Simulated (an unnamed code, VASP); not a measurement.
# TePtSe: VASP beside the unnamed code, part 2 of 2

Wanted: the spread between two codes on one cell, functional and k mesh. Of the first pair: The structure shown is the start of the unnamed-code relaxation below; VASP solves that cell, so the two are compared at the walk's first step.

VASP 6.6.1 and the unnamed code.

So far: The starting structure; the unnamed code: relaxation, RPBE; VASP: single point, RPBE, start cell, pair 1.

## (3) VASP: single point, RPBE, start cell, pair 1 (continued)

Level of this step: RPBE; plane waves and PAW (Pt, Te, Se) (VASP).

Numbers of over 12 decimals in the logs are rounded to 6 here.

OUTCAR, selected parts (step 3):

```text
ion  position               nearest neighbor table
   1  0.333  0.667  0.323-   3 2.51   3 2.51   3 2.51   2 2.61   2 2.61   2 2.61
   2  0.667  0.333  0.275-   1 2.61   1 2.61   1 2.61
   3  0.000  0.000  0.364-   1 2.51   1 2.51   1 2.51

  LATTYP: Found a hexagonal cell.
 ALAT       =     3.8245740000
 C/A-ratio  =     7.5775095475

 Subroutine GETGRP returns: Found  6 space group operations
 (whereof  6 operations were pure point group operations)

The static configuration has the point symmetry C_3v.

 Found      8 irreducible k-points:

   k-points           NKPTS =      8   k-points in BZ     NKDIM =      8   number of bands    NBANDS=     17

   dimension x,y,z NGX =    28 NGY =   28 NGZ =  192
   dimension x,y,z NGXF=    56 NGYF=   56 NGZF=  384

   ENCUT  =  400.0 eV  29.40 Ry    5.42 a.u.   6.24  6.24 47.26*2*pi/ulx,y,z

   NELECT =      22.0000    total number of electrons

 k-points in reciprocal lattice and weights: Automatic mesh
   0.00000000  0.00000000  0.00000000       0.020
   0.14285714 -0.00000000  0.00000000       0.122
   0.28571429 -0.00000000  0.00000000       0.122
   0.42857143 -0.00000000  0.00000000       0.122
   0.14285714  0.14285714  0.00000000       0.122
   0.28571429  0.14285714  0.00000000       0.245
   0.42857143  0.14285714  0.00000000       0.122
   0.28571429  0.28571429  0.00000000       0.122

 dipolmoment           0.000000      0.000000      0.057275 electrons x Angstroem

 average (electrostatic) potential at core
       1 -77.3993       2 -97.5247       3 -61.2794

 E-fermi :  -2.3363

 k-point     1 :       0.0000    0.0000    0.0000
  band No.  band energies     occupation
    ...
      7      -6.2420      2.00000
      8      -4.6139      2.00000
      9      -3.3801      2.00000
     10      -2.8941      1.99997
     11      -2.8941      1.99997
     12       0.0329      0.00000
     13       0.0329      0.00000
     14       0.8919      0.00000
     15       1.8425      0.00000
     16       1.9355      0.00000
    ...

 k-point     2 :       0.1429   -0.0000    0.0000
  band No.  band energies     occupation
    ...
      7      -6.3595      2.00000
      8      -5.0142      2.00000
      9      -3.4775      2.00000
     10      -3.0434      2.00000
     11      -2.9671      1.99999
     12      -1.2133      0.00000
     13      -0.2768      0.00000
     14       1.3645      0.00000
     15       2.2403      0.00000
     16       2.3135      0.00000
    ...

 k-point     3 :       0.2857   -0.0000    0.0000
  band No.  band energies     occupation
    ...
      7      -6.4315      2.00000
      8      -5.5448      2.00000
      9      -4.2360      2.00000
     10      -3.7597      2.00000
     11      -3.2877      2.00000
     12      -1.6244      0.00000
     13      -0.4195      0.00000
     14       1.6175      0.00000
     15       2.2656      0.00000
     16       3.0514      0.00000
    ...

  Total        4.4437062      4.4437082      3.1359245      0.0000000     -0.0000000      0.0000000
  in kB       19.3932008     19.3932096     13.6857861      0.0000000     -0.0000000      0.0000000
  external PRESSURE =      17.4907322 kB  Pullay stress =       0.0000000 kB

  energy-cutoff  :      400.00
  volume of cell :      367.12
      direct lattice vectors                 reciprocal lattice vectors
     3.824574000  0.000000000  0.000000000     0.261467029  0.150958025  0.000000000
    -1.912287000  3.312179000  0.000000000     0.000000000  0.301916050  0.000000000
     0.000000000  0.000000000 28.980746000     0.000000000  0.000000000  0.034505668

 POSITION                                       TOTAL-FORCE (eV/Angst)
 -----------------------------------------------------------------------------------
      0.00000      2.20812      9.36192        -0.000000     -0.000000     -0.579622
      1.91229      1.10406      7.96439         0.000000     -0.000000     -0.952449
      0.00000      0.00000     10.55476         0.000000      0.000000      1.532071
 -----------------------------------------------------------------------------------
    total drift:                                0.000000      0.000018     -0.000531

  FREE ENERGIE OF THE ION-ELECTRON SYSTEM (eV)
  ---------------------------------------------------
  free  energy   TOTEN  =       -12.4468943853 eV

  energy  without entropy=      -12.4468855955  energy(sigma->0) =      -12.44688999

 vacuum level on the upper side and lower side of the slab         2.640         1.823

 total charge
# of ion       s       p       d       tot
------------------------------------------
    1        0.701   0.748   8.069   9.518
    2        1.383   1.947   0.067   3.396
    3        1.474   2.269   0.061   3.804
--------------------------------------------------
tot          3.558   4.963   8.197  16.717

[... 3 further parts left out ...]
```

## (4) Differences

Known differences besides the potentials themselves: the unnamed code cuts the interaction across the vacuum, VASP repeats the sheet with a dipole correction (LDIPOL); the data sets hold 50 valence electrons in the unnamed code (on its default PAW (the set named soft_2) files) and 22 in VASP; the cutoff is 420 eV in the unnamed code and 400 eV in VASP; the unnamed code makes its cores anew for this functional, VASP keeps those of its PBE data sets. Total energies have different zeros and are not compared.

Forces (eV/Å; atoms numbered as in POSCAR):

```tsv
atom	unnamed code x, y, z	VASP x, y, z
Pt1	0.000, 0.000, -0.553	0.000, 0.000, -0.580
Te2	0.000, 0.000, -0.987	0.000, 0.000, -0.952
Se3	0.000, 0.000, 1.540	0.000, 0.000, 1.532
```

The forces differ by 15 meV/Å r.m.s., which is 2.3 % of the r.m.s. force of 0.632 eV/Å (both taken over all components). Where the cell holds vacuum, a pressure given here is an average over it and none of the material.

## (5) the unnamed code: relaxation, RPBE

This run makes the geometry at which the two programs are then compared.

The structure compared here is the end of the unnamed-code relaxation.

This is the run of step 2 again, met here at its other cell.

## (6) VASP: single point, RPBE, relaxed cell, pair 2

The same cell, functional, mesh and smearing now go to VASP, with its own data sets.

The input, INCAR:

```
SYSTEM = TePtSe
PREC = Accurate
ENCUT = 400
EDIFF = 1E-06
NELM = 120
ISMEAR = -1
SIGMA = 0.05
LREAL = .FALSE.
ALGO = Normal
GGA = RP
NBANDS = 17
LASPH = .TRUE.
LORBIT = 11
LWAVE = .FALSE.
LCHARG = .FALSE.
ISIF = 2
LDIPOL = .TRUE.
IDIPOL = 3
DIPOL = 0.5 0.5 0.321
LVHAR = .TRUE.
GGA_COMPAT = .FALSE.
EFERMI = MIDGAP
NELMDL = -8
```

The input, POSCAR:

```
TePtSe
1.0
    3.9262479343     -0.0000000029      0.0000000000
   -1.9631239646      3.4002304541      0.0000000000
    0.0000000000      0.0000000000     28.9807458344
Pt Te Se
1 1 1
Direct
    0.3333333333      0.6666666667      0.3219901090
    0.6666666667      0.3333333333      0.2735251266
    0.0000000000      0.0000000000      0.3665398506
```

The input, KPOINTS:

```
Automatic mesh
0
Gamma
7 7 1
0 0 0
```

PAW data sets: Pt, Te and Se (PBE family, release 64).

Run with:

```bash
> mpirun -np 1 vasp_std
```

What it wrote:

```text
[banner, memory and clock lines left out]
running    1 mpi-ranks, on    1 nodes
[...]
[... a notice as in an earlier step ...]

 LDA part: xc-table for (Slater+PW92), standard interpolation
 POSCAR, INCAR and KPOINTS ok, starting setup
[...]
entering main loop
       N       E                     dE             d eps       ncg     rms          rms(c)
DAV:   1     0.154989572312E+03    0.15499E+03   -0.56913E+03   272   0.719E+02
DAV:   2     0.492133047106E+01   -0.15007E+03   -0.14175E+03   460   0.141E+02
DAV:   3    -0.129915653294E+02   -0.17913E+02   -0.17762E+02   338   0.622E+01
DAV:   4    -0.132671723268E+02   -0.27561E+00   -0.27522E+00   350   0.956E+00
[...]
DAV:  23    -0.126303298141E+02   -0.20591E-05   -0.43542E-08   305   0.960E-04    0.220E-04
DAV:  24    -0.126303325255E+02   -0.27114E-05   -0.62195E-08   281   0.625E-04    0.199E-04
DAV:  25    -0.126303330671E+02   -0.54159E-06   -0.12934E-08   292   0.396E-04
   1 F= -.12630333E+02 E0= -.12630331E+02  d E =-.487032E-05
```

From OUTCAR (step 6):

```text
  Total       -0.0962068     -0.0962068     -0.0641814     -0.0000000      0.0000000     -0.0000000
  in kB       -0.3984014     -0.3984014     -0.2657811     -0.0000000      0.0000000     -0.0000000
  external PRESSURE =      -0.3541947 kB  Pullay stress =       0.0000000 kB

 POSITION                                       TOTAL-FORCE (eV/Angst)
 -----------------------------------------------------------------------------------
      0.00000      2.26682      9.33151         0.000000     -0.000000     -0.031406
      1.96312      1.13341      7.92696         0.000000      0.000000      0.031241
      0.00000      0.00000     10.62260        -0.000000      0.000000      0.000164
 -----------------------------------------------------------------------------------
    total drift:                                0.000000      0.000000     -0.000220

  FREE ENERGIE OF THE ION-ELECTRON SYSTEM (eV)
  ---------------------------------------------------
  free  energy   TOTEN  =       -12.6303330671 eV

  energy  without entropy=      -12.6303281968  energy(sigma->0) =      -12.63033063

[... 1 part as in an earlier step ...]

[... 2 further parts left out ...]
[key lines of the parts left out:]
E-fermi :  -2.5575
```

## (7) Comparison

What differs besides the data sets and the points named for the pairs above, as far as they apply: the data sets hold 50 valence electrons in the unnamed code (on its default PAW (the set named soft_2) files) and 22 in VASP. Total energies have different zeros and are not compared.

Both answers:

```tsv
quantity	unnamed code	VASP	difference
gap on the k mesh (eV)	1.123	1.117	+0.006
```

The largest component of a force difference here is 29 meV/Å. A gap on the mesh is an upper bound, since the band edges may lie between its points; neither run holds spin-orbit coupling, which can move the band edges of a compound of Pt. Where the cell holds vacuum, a pressure given here is an average over it and none of the material.

## (8) Outcome

```
r.m.s. force difference (single point, RPBE, start cell, pair 1)           : 2.3 % of the r.m.s. force
difference in gap on the k mesh (single point, RPBE, relaxed cell, pair 2) : 0.0056 eV
r.m.s. force difference (single point, RPBE, relaxed cell, pair 2)         : 12 meV/Å
```

In words: The r.m.s. force difference is 12 meV/Å (single point, RPBE, relaxed cell, pair 2), at about the 12 meV/Å picked in this series as the mark of a large difference. The data sets hold unlike numbers of valence electrons (50 in the unnamed code and 22 in VASP), so part of the differences may come from the potentials. How closely two codes agree says nothing of how well the functional describes the real material.

[Lines on the potential files, build, host, timing and source positions are cut from VASP's logs without a mark.]

[Logs are printed without paths, hosts, clocks, repeated set-up lines and the standing remarks that a program may print on its own settings, such as how far it seeks lower states.]

[Hosts, paths, dates, database ids (printed as entryN), source tags and the programs' standing remarks are cut or masked in the printed files.]

[VASP runs that did not converge can be left out without a line of their own.]
